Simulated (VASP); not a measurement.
# CrO2 under several levels and settings, part 2 of 6

Several runs on CrO2, each with its own level, job or cell. Left out of this account: 1 further run (vcrelax: it stopped with no message). The start is a cell from a database of measured crystal structures.

VASP 6.6.1, plane waves and PAW; the level of theory is named at each step.

Still holding for the runs below: The magnetic state follows from one typed start and may not be the lowest. Oxides and halides of Cr are often magnetic insulators, and a metal at this level, without U or exact exchange, may be an artefact.

So far, pressure (GPa): step 2 (reference run) 2.97.

## (3) Relaxing cell and atoms (TPSS, through ASE)

This step: TPSS, spin-polarised from a ferromagnetic start; plane waves and PAW (Cr_pv, O) (VASP 6.6.1).

The start need not lie at this functional's minimum. ISIF = 3 frees volume, shape and positions, and EDIFFG sets the threshold on forces and stress at which the search stops. TPSS is an older meta-GGA.

File run.py:

```python
import numpy as np
from ase.calculators.vasp import Vasp
from ase.io import read

atoms = read('CrO2.cif')

calc = Vasp(
    xc='tpss',
    pp='PBE',
    prec='Accurate',
    encut=520,
    ediff=1e-06,
    nelm=100,
    ismear=0,
    sigma=0.01,
    lreal=False,
    algo='Normal',
    lasph=True,
    nbands=33,
    ispin=2,
    lmaxmix=4,
    lorbit=11,
    lwave=False,
    lcharg=False,
    kpar=2,
    ibrion=2,
    nsw=60,
    isif=3,
    ediffg=-0.01,
    pp_version='64',
    setups={'Cr': '_pv', 'O': ''},
    kpts=(5, 5, 8),
    gamma=True,
    txt='vasp.out',
    magmom=[3.0, 3.0, 0.0, 0.0, 0.0, 0.0],
)
atoms.calc = calc

print("energy (eV):", round(atoms.get_potential_energy(), 6))
print("Fermi level (eV):", round(calc.get_fermi_level(), 4))
print("forces (eV/A):")
print(np.round(atoms.get_forces(), 4))
print("stress (GPa, Voigt, tension positive):", np.round(atoms.get_stress() * 160.21766, 3))
print("magnetic moment (muB):", round(atoms.get_magnetic_moment(), 3))
print("cell (A, degrees):", np.round(atoms.cell.cellpar(), 4))
print("volume (A^3):", round(atoms.get_volume(), 4))
print("positions:")
print(np.round(atoms.get_scaled_positions(), 5))
```

File CrO2.cif:

```cif
data_CrO2
_cell_length_a 4.42100000
_cell_length_b 4.42100000
_cell_length_c 2.91700000
_cell_angle_alpha 90.00000000
_cell_angle_beta 90.00000000
_cell_angle_gamma 90.00000000
_space_group_name_H-M_alt 'P4_2/mnm'
_space_group_name_Hall '-P 4n 2n'
_space_group_IT_number 136
loop_
_space_group_symop_operation_xyz
'x,y,z'
'-x,-y,-z'
'-y+1/2,x+1/2,z+1/2'
'y+1/2,-x+1/2,-z+1/2'
'-x,-y,z'
'x,y,-z'
'y+1/2,-x+1/2,z+1/2'
'-y+1/2,x+1/2,-z+1/2'
'x+1/2,-y+1/2,-z+1/2'
'-x+1/2,y+1/2,z+1/2'
'-y,-x,-z'
'y,x,z'
'-x+1/2,y+1/2,-z+1/2'
'x+1/2,-y+1/2,z+1/2'
'y,x,-z'
'-y,-x,z'
loop_
_atom_site_label
_atom_site_type_symbol
_atom_site_symmetry_multiplicity
_atom_site_Wyckoff_symbol
_atom_site_fract_x
_atom_site_fract_y
_atom_site_fract_z
_atom_site_occupancy
Cr1 Cr 2 a 0.5000000000 0.5000000000 0.5000000000 1
O1 O 4 f 0.8010000000 0.1990000000 0.5000000000 1
```

PAW data sets: Cr_pv and O (PBE family, release 64).

The run is started by

```console
> export ASE_VASP_COMMAND="mpirun -np 2 vasp_std"
> python run.py
```

Output:

```text
energy (eV): -74.231462
Fermi level (eV): 5.494
forces (eV/A):
[[ 0.      0.     -0.    ]
 [ 0.      0.     -0.    ]
 [-0.0029  0.0029 -0.    ]
 [ 0.0029 -0.0029  0.    ]
 [-0.0029 -0.0029  0.    ]
 [ 0.0029  0.0029 -0.    ]]
stress (GPa, Voigt, tension positive): [ 0.165  0.165 -0.108 -0.    -0.    -0.   ]
magnetic moment (muB): 4.0
cell (A, degrees): [ 4.4272  4.4272  2.9291 90.     90.     90.    ]
volume (A^3): 57.41
positions:
[[0.5     0.5     0.5    ]
 [0.      0.      0.     ]
 [0.80297 0.19703 0.5    ]
 [0.19703 0.80297 0.5    ]
 [0.30297 0.30297 0.     ]
 [0.69703 0.69703 0.     ]]
```

Run time: 24 min. Hardware: 2 MPI ranks of AMD EPYC 7R43, shared host; peak memory 0.51 GiB.

ASE turned this into the INCAR:

```
ENCUT = 520.000000
SIGMA = 0.010000
EDIFF = 1.00e-06
EDIFFG = -1.00e-02
ALGO = Normal
METAGGA = TPSS
PREC = Accurate
IBRION = 2
ISIF = 3
ISMEAR = 0
ISPIN = 2
KPAR = 2
LMAXMIX = 4
LORBIT = 11
NBANDS = 33
NELM = 100
NSW = 60
MAGMOM = 2*3.0000 4*0.0000
LASPH = .TRUE.
LCHARG = .FALSE.
LWAVE = .FALSE.
LREAL = .FALSE.
```

The KPOINTS that ASE wrote:

```
KPOINTS created by Atomic Simulation Environment
0
Gamma
5 5 8
0 0 0
```

vasp.out:

```text
[banner, memory and clock lines left out]
running    2 mpi-ranks, on    1 nodes
 distrk:  each k-point on    1 cores,    2 groups
 distr:  one band on    1 cores,    1 groups

 POSCAR found type information on POSCAR CrO
 POSCAR found :  2 types and       6 ions
|                                                                             |
|               ----> ADVICE to this user running VASP <----                  |
|                                                                             |
|     You enforced a specific xc type in the INCAR file but a different       |
|     [... a line on the potential file left out ...]
|     I HOPE YOU KNOW WHAT YOU ARE DOING!                                     |
|                                                                             |

 LDA part: xc-table for (None), standard interpolation
 POSCAR, INCAR and KPOINTS ok, starting setup
 FFT: planning ... GRIDC
 FFT: planning ... GRID_SOFT
 FFT: planning ... GRID
 WAVECAR not read
 entering main loop
       N       E                     dE             d eps       ncg     rms          rms(c)
DAV:   1     0.644751956616E+03    0.64475E+03   -0.27278E+04  3960   0.172E+03
DAV:   2     0.483678081252E+02   -0.59638E+03   -0.56144E+03  4484   0.524E+02
DAV:   3    -0.441624724533E+01   -0.52784E+02   -0.49527E+02  4418   0.165E+02
DAV:   4    -0.587792659465E+01   -0.14617E+01   -0.14550E+01  4660   0.266E+01
DAV:   5    -0.591172919724E+01   -0.33803E-01   -0.33787E-01  4874   0.380E+00    0.427E+01
DAV:   6    -0.784446468533E+02   -0.72533E+02   -0.31433E+02  4229   0.167E+02    0.223E+01
DAV:   7    -0.750633251268E+02    0.33813E+01   -0.15806E+01  4892   0.389E+01    0.115E+01
DAV:   8    -0.752016671387E+02   -0.13834E+00   -0.91711E+00  4147   0.405E+01    0.116E+01
DAV:   9    -0.741486140077E+02    0.10531E+01   -0.10828E+00  5101   0.107E+01    0.325E+00
DAV:  10    -0.742628738673E+02   -0.11426E+00   -0.90365E-01  4228   0.548E+00    0.208E+00
DAV:  11    -0.742478698022E+02    0.15004E-01   -0.34238E-02  4899   0.157E+00    0.171E+00
DAV:  12    -0.742338922090E+02    0.13978E-01   -0.38116E-02  4274   0.105E+00    0.111E+00
DAV:  13    -0.742227146892E+02    0.11178E-01   -0.37745E-02  5174   0.161E+00    0.122E-01
DAV:  14    -0.742238622939E+02   -0.11476E-02   -0.31568E-03  4071   0.397E-01    0.131E-01
DAV:  15    -0.742238276914E+02    0.34602E-04   -0.16463E-04  5097   0.100E-01    0.662E-02
DAV:  16    -0.742238035721E+02    0.24119E-04   -0.16009E-04  4611   0.899E-02    0.125E-02
DAV:  17    -0.742238090728E+02   -0.55007E-05   -0.13334E-05  4438   0.271E-02    0.805E-03
DAV:  18    -0.742238092768E+02   -0.20408E-06   -0.74319E-07  2353   0.591E-03
   1 F= -.74223809E+02 E0= -.74223785E+02  d E =-.742238E+02  mag=     4.0000
 curvature:   0.00 expect dE= 0.000E+00 dE for cont linesearch  0.000E+00
 trial: gam= 0.00000 g(F)=  0.102E-01 g(S)=  0.700E-02 ort = 0.000E+00 (trialstep = 0.100E+01)
 search vector abs. value=  0.172E-01
 bond charge predicted
       N       E                     dE             d eps       ncg     rms          rms(c)
DAV:   1    -0.742817076408E+02   -0.57899E-01   -0.43131E+00  3966   0.170E+01    0.264E+00
DAV:   2    -0.742584233455E+02    0.23284E-01   -0.31809E-01  3996   0.685E+00    0.205E+00
DAV:   3    -0.742323552744E+02    0.26068E-01   -0.72647E-02  4853   0.339E+00    0.835E-01
DAV:   4    -0.742301394673E+02    0.22158E-02   -0.28527E-02  4032   0.150E+00    0.206E-01
DAV:   5    -0.742299007889E+02    0.23868E-03   -0.15722E-03  4522   0.351E-01    0.117E-01
DAV:   6    -0.742297864773E+02    0.11431E-03   -0.15930E-04  5514   0.115E-01    0.511E-02
DAV:   7    -0.742297562954E+02    0.30182E-04   -0.34016E-05  4493   0.393E-02    0.174E-02
DAV:   8    -0.742297595591E+02   -0.32637E-05   -0.44061E-06  4180   0.141E-02    0.106E-02
DAV:   9    -0.742297587676E+02    0.79149E-06   -0.11542E-06  2122   0.740E-03
   2 F= -.74229759E+02 E0= -.74229720E+02  d E =-.594949E-02  mag=     4.0000
[...]
3 F= -.74230407E+02 E0= -.74230385E+02  d E =-.659811E-02  mag=     4.0000
[...]
4 F= -.74231249E+02 E0= -.74231194E+02  d E =-.841966E-03  mag=     4.0000
[...]
5 F= -.74231438E+02 E0= -.74231390E+02  d E =-.103026E-02  mag=     4.0000
[...]
6 F= -.74231438E+02 E0= -.74231391E+02  d E =-.103063E-02  mag=     4.0000
 curvature:  -0.39 expect dE=-0.402E-04 dE for cont linesearch -0.415E-06
 ZBRENT: accuracy reached
 trial: gam= 0.02082 g(F)=  0.125E-06 g(S)=  0.103E-03 ort = 0.632E-04 (trialstep = 0.892E+00)
 search vector abs. value=  0.108E-03
 bond charge predicted
       N       E                     dE             d eps       ncg     rms          rms(c)
DAV:   1    -0.742316632753E+02   -0.22505E-03   -0.11278E-02  3960   0.762E-01    0.121E-01
DAV:   2    -0.742315324457E+02    0.13083E-03   -0.27673E-04  4740   0.147E-01    0.819E-02
DAV:   3    -0.742315136557E+02    0.18790E-04   -0.89955E-05  4782   0.954E-02    0.551E-02
DAV:   4    -0.742315030152E+02    0.10640E-04   -0.38955E-05  5216   0.713E-02    0.385E-02
DAV:   5    -0.742315026928E+02    0.32240E-06   -0.55787E-06  4228   0.293E-02
   7 F= -.74231503E+02 E0= -.74231462E+02  d E =-.646766E-04  mag=     4.0000
 trial-energy change:   -0.000065  1 .order   -0.000079   -0.000093   -0.000065
 step:   2.9170(harm=  2.9170)  dis= 0.00017  next Energy=   -74.231591 (dE=-0.153E-03)
 reached required accuracy - stopping structural energy minimisation
```

From OUTCAR (step 3):

```text
 Found     30 irreducible k-points:

   k-points           NKPTS =     30   k-points in BZ     NKDIM =     30   number of bands    NBANDS=     33

   NELECT =      48.0000    total number of electrons

 E-fermi :   5.4940

 spin component 1
 k-point     1 :       0.0000    0.0000    0.0000
  band No.  band energies     occupation
    ...
     23       4.2035      1.00000
     24       4.2100      1.00000
     25       4.3071      1.00000
     26       4.3071      1.00000
     27       4.9427      1.00000
     28       6.6748      0.00000
     29       6.6853      0.00000
     30       9.4199      0.00000
     31       9.4199      0.00000
     32      10.2679      0.00000
    ...

 k-point     2 :       0.2000    0.0000    0.0000
  band No.  band energies     occupation
    ...
     23       4.4371      1.00000
     24       4.5422      1.00000
     25       4.5757      1.00000
     26       4.7370      1.00000
     27       5.0466      1.00000
     28       6.5207      0.00000
     29       7.2405      0.00000
     30       9.3076      0.00000
     31       9.3415      0.00000
     32      10.0487      0.00000
    ...

 k-point     3 :       0.4000    0.0000    0.0000
  band No.  band energies     occupation
    ...
     22       4.1094      1.00000
     23       4.4191      1.00000
     24       4.5626      1.00000
     25       4.8753      1.00000
     26       5.0596      1.00000
     27       5.5552      0.00000
     28       6.0977      0.00000
     29       8.3488      0.00000
     30       9.1464      0.00000
     31       9.1832      0.00000
    ...

 k-point     4 :       0.2000    0.2000    0.0000
  band No.  band energies     occupation
    ...
     23       4.2120      1.00000
     24       4.4506      1.00000
     25       4.5650      1.00000
     26       5.0185      1.00000
     27       5.4300      1.00000
     28       6.4811      0.00000
     29       7.4607      0.00000
     30       9.1633      0.00000
     31       9.4123      0.00000
     32       9.8077      0.00000
    ...

  Total       -0.0590469     -0.0590469      0.0388597      0.0000000      0.0000000      0.0000000
  in kB       -1.6478606     -1.6478606      1.0844814      0.0000000      0.0000000      0.0000000
  external PRESSURE =      -0.7370799 kB  Pullay stress =       0.0000000 kB

  energy-cutoff  :      520.00
  volume of cell :       57.41
      direct lattice vectors                 reciprocal lattice vectors
     4.427206293  0.000000000  0.000000000     0.225876079 -0.000000000  0.000000000
     0.000000000  4.427206293  0.000000000    -0.000000000  0.225876079  0.000000000
     0.000000000  0.000000000  2.929058326     0.000000000  0.000000000  0.341406653

 POSITION                                       TOTAL-FORCE (eV/Angst)
 -----------------------------------------------------------------------------------
      2.21360      2.21360      1.46453         0.000000      0.000000     -0.000000
      0.00000      0.00000      2.92906         0.000000      0.000000     -0.000000
      3.55493      0.87227      1.46453        -0.002893      0.002893     -0.000000
      0.87227      3.55493      1.46453         0.002893     -0.002893      0.000000
      1.34133      1.34133      2.92906        -0.002893     -0.002893      0.000000
      3.08588      3.08588      0.00000         0.002893      0.002893     -0.000000
 -----------------------------------------------------------------------------------
    total drift:                               -0.000000      0.000000     -0.000000

  FREE ENERGIE OF THE ION-ELECTRON SYSTEM (eV)
  ---------------------------------------------------
  free  energy   TOTEN  =       -74.2315026928 eV

  energy  without entropy=      -74.2314214963  energy(sigma->0) =      -74.23146209

 reached required accuracy - stopping structural energy minimisation

 total charge
# of ion       s       p       d       tot
------------------------------------------
    1        0.351   6.445   4.000  10.796
    2        0.351   6.445   4.000  10.796
    3        1.555   3.454   0.000   5.010
    4        1.555   3.454   0.000   5.010
    5        1.555   3.454   0.000   5.010
    6        1.555   3.454   0.000   5.010
--------------------------------------------------
tot          6.923  26.707   7.999  41.629

 magnetization (x)
# of ion       s       p       d       tot
------------------------------------------
    1       -0.006   0.028   2.056   2.078
    2       -0.006   0.028   2.056   2.078
    3       -0.001  -0.072   0.000  -0.074
    4       -0.001  -0.072   0.000  -0.074
    5       -0.001  -0.072   0.000  -0.074
    6       -0.001  -0.072   0.000  -0.074
--------------------------------------------------
tot         -0.018  -0.234   4.113   3.861

[... 5 parts as in an earlier step ...]

[... 11 further parts left out ...]
```

CONTCAR:

```
Cr O
   1.00000000000000
     4.4272062934689709    0.0000000000000000    0.0000000000000000
     0.0000000000000000    4.4272062934689709    0.0000000000000000
     0.0000000000000000    0.0000000000000000    2.9290583264485015
  Cr              O
     2     4
Direct
     0.5000000000000000    0.5000000000000000    0.5000000000000000
     0.0000000000000000    0.0000000000000000    1.0000000000000000
     0.8029745527138772    0.1970254472861227    0.5000000000000000
     0.1970254472861227    0.8029745527138772    0.5000000000000000
     0.3029745527138774    0.3029745527138774    1.0000000000000000
     0.6970254472861228    0.6970254472861228    0.0000000000000000
```

The k-mesh is coarse for a metal. The PAW data sets were made with PBE, which is usual practice but a small mismatch for other functionals. The run keeps the 16 symmetry operations of its start, so it cannot find a distortion of lower symmetry.

The steps of the relaxation:

```csv
step,energy less that of the first step (eV),largest force (eV/Å),pressure (GPa),volume (Å³)
1,0.0000,0.2303,1.50,57.01
2,-0.0059,0.0367,-1.52,57.75
3,-0.0066,0.0787,-0.78,57.57
4,-0.0074,0.0294,0.44,57.33
5,-0.0076,0.0027,0.04,57.41
6,-0.0076,0.0008,0.01,57.41
7,-0.0077,0.0041,-0.07,57.41
```

```csv
"conventional cell, symmetrised",before,after,change
a (Å),4.421,4.427,+0.1 %
b (Å),4.421,4.427,+0.1 %
c (Å),2.917,2.929,+0.4 %
volume (Å³/atom),9.50,9.57,+0.7 %
```

The atoms that moved most (Å, as changes of fractional coordinates times the final cell):

```csv
atom,dx,dy,dz,length
O5,0.009,0.009,0.000,0.012
O3,0.009,-0.009,0.000,0.012
O4,-0.009,0.009,0.000,0.012
O6,-0.009,-0.009,0.000,0.012
```

Final coordinates:

```cif
data_structure
_symmetry_space_group_name_H-M 'P 1'
_symmetry_Int_Tables_number 1
_cell_length_a 4.4272
_cell_length_b 4.4272
_cell_length_c 2.9291
_cell_angle_alpha 90.000
_cell_angle_beta 90.000
_cell_angle_gamma 90.000
_cell_volume 57.41
loop_
_atom_site_label
_atom_site_type_symbol
_atom_site_fract_x
_atom_site_fract_y
_atom_site_fract_z
_atom_site_occupancy
Cr1 Cr 0.50000 0.50000 0.50000 1
Cr2 Cr 0.00000 0.00000 0.00000 1
O3 O 0.80297 0.19703 0.50000 1
O4 O 0.19703 0.80297 0.50000 1
O5 O 0.30297 0.30297 0.00000 1
O6 O 0.69703 0.69703 0.00000 1
```

Numbers from this step:

```
irreducible k-points            : 30
free energy (TOTEN)             : -74.2315 eV
Fermi energy                    : 5.494 eV
pressure                        : -0.07371 GPa
SCF cycles over all ionic steps : 60
```

It ends with a largest force of 0.004 eV/Å and a pressure of -0.07 GPa.

[end of part 2 of 6]

[Lines on the potential files, build, host, timing and source positions are cut from VASP's logs without a mark.]

[Logs are printed without paths, hosts, clocks, repeated set-up lines and the standing remarks that a program may print on its own settings, such as how far it seeks lower states.]

[Hosts, paths, dates, database ids (printed as entryN), source tags and the programs' standing remarks are cut or masked in the printed files.]

[A measured line is paired with the nearest computed mode of its activity, which favours agreement.]

[In band tables of VASP the shares of atoms and orbitals are scaled to a sum of 1 inside the atoms' spheres.]
